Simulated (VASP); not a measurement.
Input of a VASP 6.6.1 run:

INCAR

```
SYSTEM = Li7Be8H24
PREC     = Accurate       ! precision mode
ENCUT    = 520            ! plane-wave cutoff, eV
EDIFF    = 1E-6           ! SCF threshold, eV
ISMEAR   = -1             ! smearing method
SIGMA    = 0.05           ! smearing width, eV
LREAL    = Auto         
LASPH    = .TRUE.         ! aspherical terms in the spheres
NELM     = 100            ! most SCF steps
ALGO     = Fast           ! electronic algorithm
ISIF     = 2              ! what is computed and relaxed
LWAVE    = .FALSE.        ! write WAVECAR
LCHARG   = .FALSE.        ! write CHGCAR
GGA      = PE             ! functional
IVDW     = 12             ! dispersion correction
NELECT   = 62.0         
NBANDS   = 56             ! bands
```

Contents of KPOINTS:

```
Automatic mesh
0
G
  2 2 2
  0 0 0
```

File POSCAR:

```
Li7Be8H24
1.0
    0.0000000000      6.3622930000      4.4545040000
    4.5814610000      0.0000000000      4.4545040000
    4.5814610000      6.3622930000      0.0000000000
Li Be H
7 8 24
Direct
    0.4146780339      0.1118901318      0.3442307432
    0.5731797824      0.3727616737      0.6918987043
    0.9028194734      0.0858203392      0.8047252750
    0.1088945371      0.4025204262      0.1606623663
    0.0442180084      0.9079643221      0.1917503759
    0.4439084519      0.6239320978      0.3309379753
    0.5590318398      0.9170247537      0.6694560654
    0.2512961459      0.2908742057      0.7562808393
    0.7853315578      0.2454678309      0.2188818602
    0.0035557307      0.0234730923      0.4773715073
    0.4662455607     -0.0228067401      0.0288746735
    0.7647750655      0.7370756457      0.2119011109
    0.2177538066      0.7537797244      0.7562189419
    0.5112662185      0.5249434246     -0.0024245163
    0.0013074732      0.4952910257      0.4996754271
    0.3110625579      0.0149670068      0.6630044962
    0.0280620521      0.8048252907      0.0072082506
    0.2729440610      0.9315222500      0.2806456589
    0.4529640280      0.2617507865      0.0453783149
    0.2584809634      0.4814891882      0.8177033620
    0.5033591991      0.7082908522      0.4762876043
    0.2282429471      0.5085618689      0.2730228701
    0.0802958061      0.2274376699      0.4562088786
    0.8894782448      0.5707292216      0.3763704044
    0.6067637400      0.3544431643      0.1749512800
    0.9261297414      0.1559660430      0.3179657443
    0.6196420574      0.9024578218      0.1190067285
    0.8013897791      0.4992937538      0.1971653016
    0.5004290106      0.2831599142      0.5583402099
    0.7728050985      0.4185508863      0.7645651546
    0.9094792714      0.7816180989      0.5313691775
    0.6981821398      1.0033541031      0.3288846740
    0.9923278511      0.2195691413      1.0008057566
    0.7478563393      0.0337795061      0.7129691838
    0.5432696097      0.7441913511      0.9990516886
    0.3463494191      0.0804321036      0.9221083524
    0.0786739475      0.8460979239      0.6704270449
    0.4318650905      0.6412959169      0.8546679252
    0.1729365322      0.3836237492      0.6150969645
```

Potentials or basis: VASP PAW PBE potentials, release 64 (Li_sv, Be, H).

Command:

```bash
$ cat potpaw_PBE.64/Li_sv/POTCAR potpaw_PBE.64/Be/POTCAR potpaw_PBE.64/H/POTCAR > POTCAR
$ mpirun -np 1 vasp_std > vasp.out
```

Problem. Predict the largest force.

Solution. 1.192 eV/Å.

Problem. Predict the band gap on the k mesh.

Solution. 1.96 eV, indirect (least direct gap 2.44 eV).

Problem. Predict the dispersion energy per atom.

Solution. -0.138 eV.

Forces in eV/Å, atoms in the order of the input:
```
Li   0.136  0.035  0.040
Li   0.097  0.254  0.386
Li   0.637  0.109  0.092
Li  -0.162  0.073  0.180
Li  -0.407  0.218 -0.212
Li  -0.261 -0.119 -0.635
Li  -0.204  0.094  0.243
Be  -0.359 -0.186 -0.321
Be   0.823 -0.462 -0.565
Be  -0.231  0.064 -0.872
Be   0.584  0.243  0.698
Be   0.633  0.686 -0.068
Be  -0.022  0.373  0.915
Be  -0.556  0.387 -0.609
Be   0.925 -0.100 -0.162
H   -0.077 -0.051 -0.956
H   -0.082 -0.308 -0.529
H    0.065 -0.189 -0.339
H   -0.212 -0.294 -0.135
H    0.513 -0.235 -0.267
H    0.042  0.074  0.116
H   -0.175 -0.054  1.177
H   -0.046  0.115 -0.389
H    0.351 -0.315 -0.180
H    0.157 -0.607  0.046
H    0.145  0.512  0.143
H   -0.352  0.676  0.521
H    0.044 -0.333  0.240
H   -0.237  0.170  0.174
H   -0.001  0.086  0.268
H   -0.627  0.233  0.283
H   -0.376  0.274  0.387
H   -0.861 -0.173  0.451
H    0.576  0.076  0.353
H   -0.739  0.217 -0.404
H    0.072 -0.309 -0.168
H   -0.228 -0.007 -0.065
H    0.059 -0.434 -0.022
H    0.358 -0.795  0.185
```

Caveat: the k mesh is coarse (spacing up to 0.55 Å⁻¹), so the values aren't converged; the cell carries a net charge on a neutralising background, which shifts energy and pressure; the cell is charged against a uniform background, so pressure and absolute levels hang on convention. A hybrid or GW would open this gap; PBE tends to underestimate it.

Cost: the PBE+D3(BJ) single point behind this (39 atoms in its input) took 17 min (wall time) on one MPI rank of Intel Xeon Platinum 8259CL (Skylake/Cascade Lake). The host was shared with other jobs.
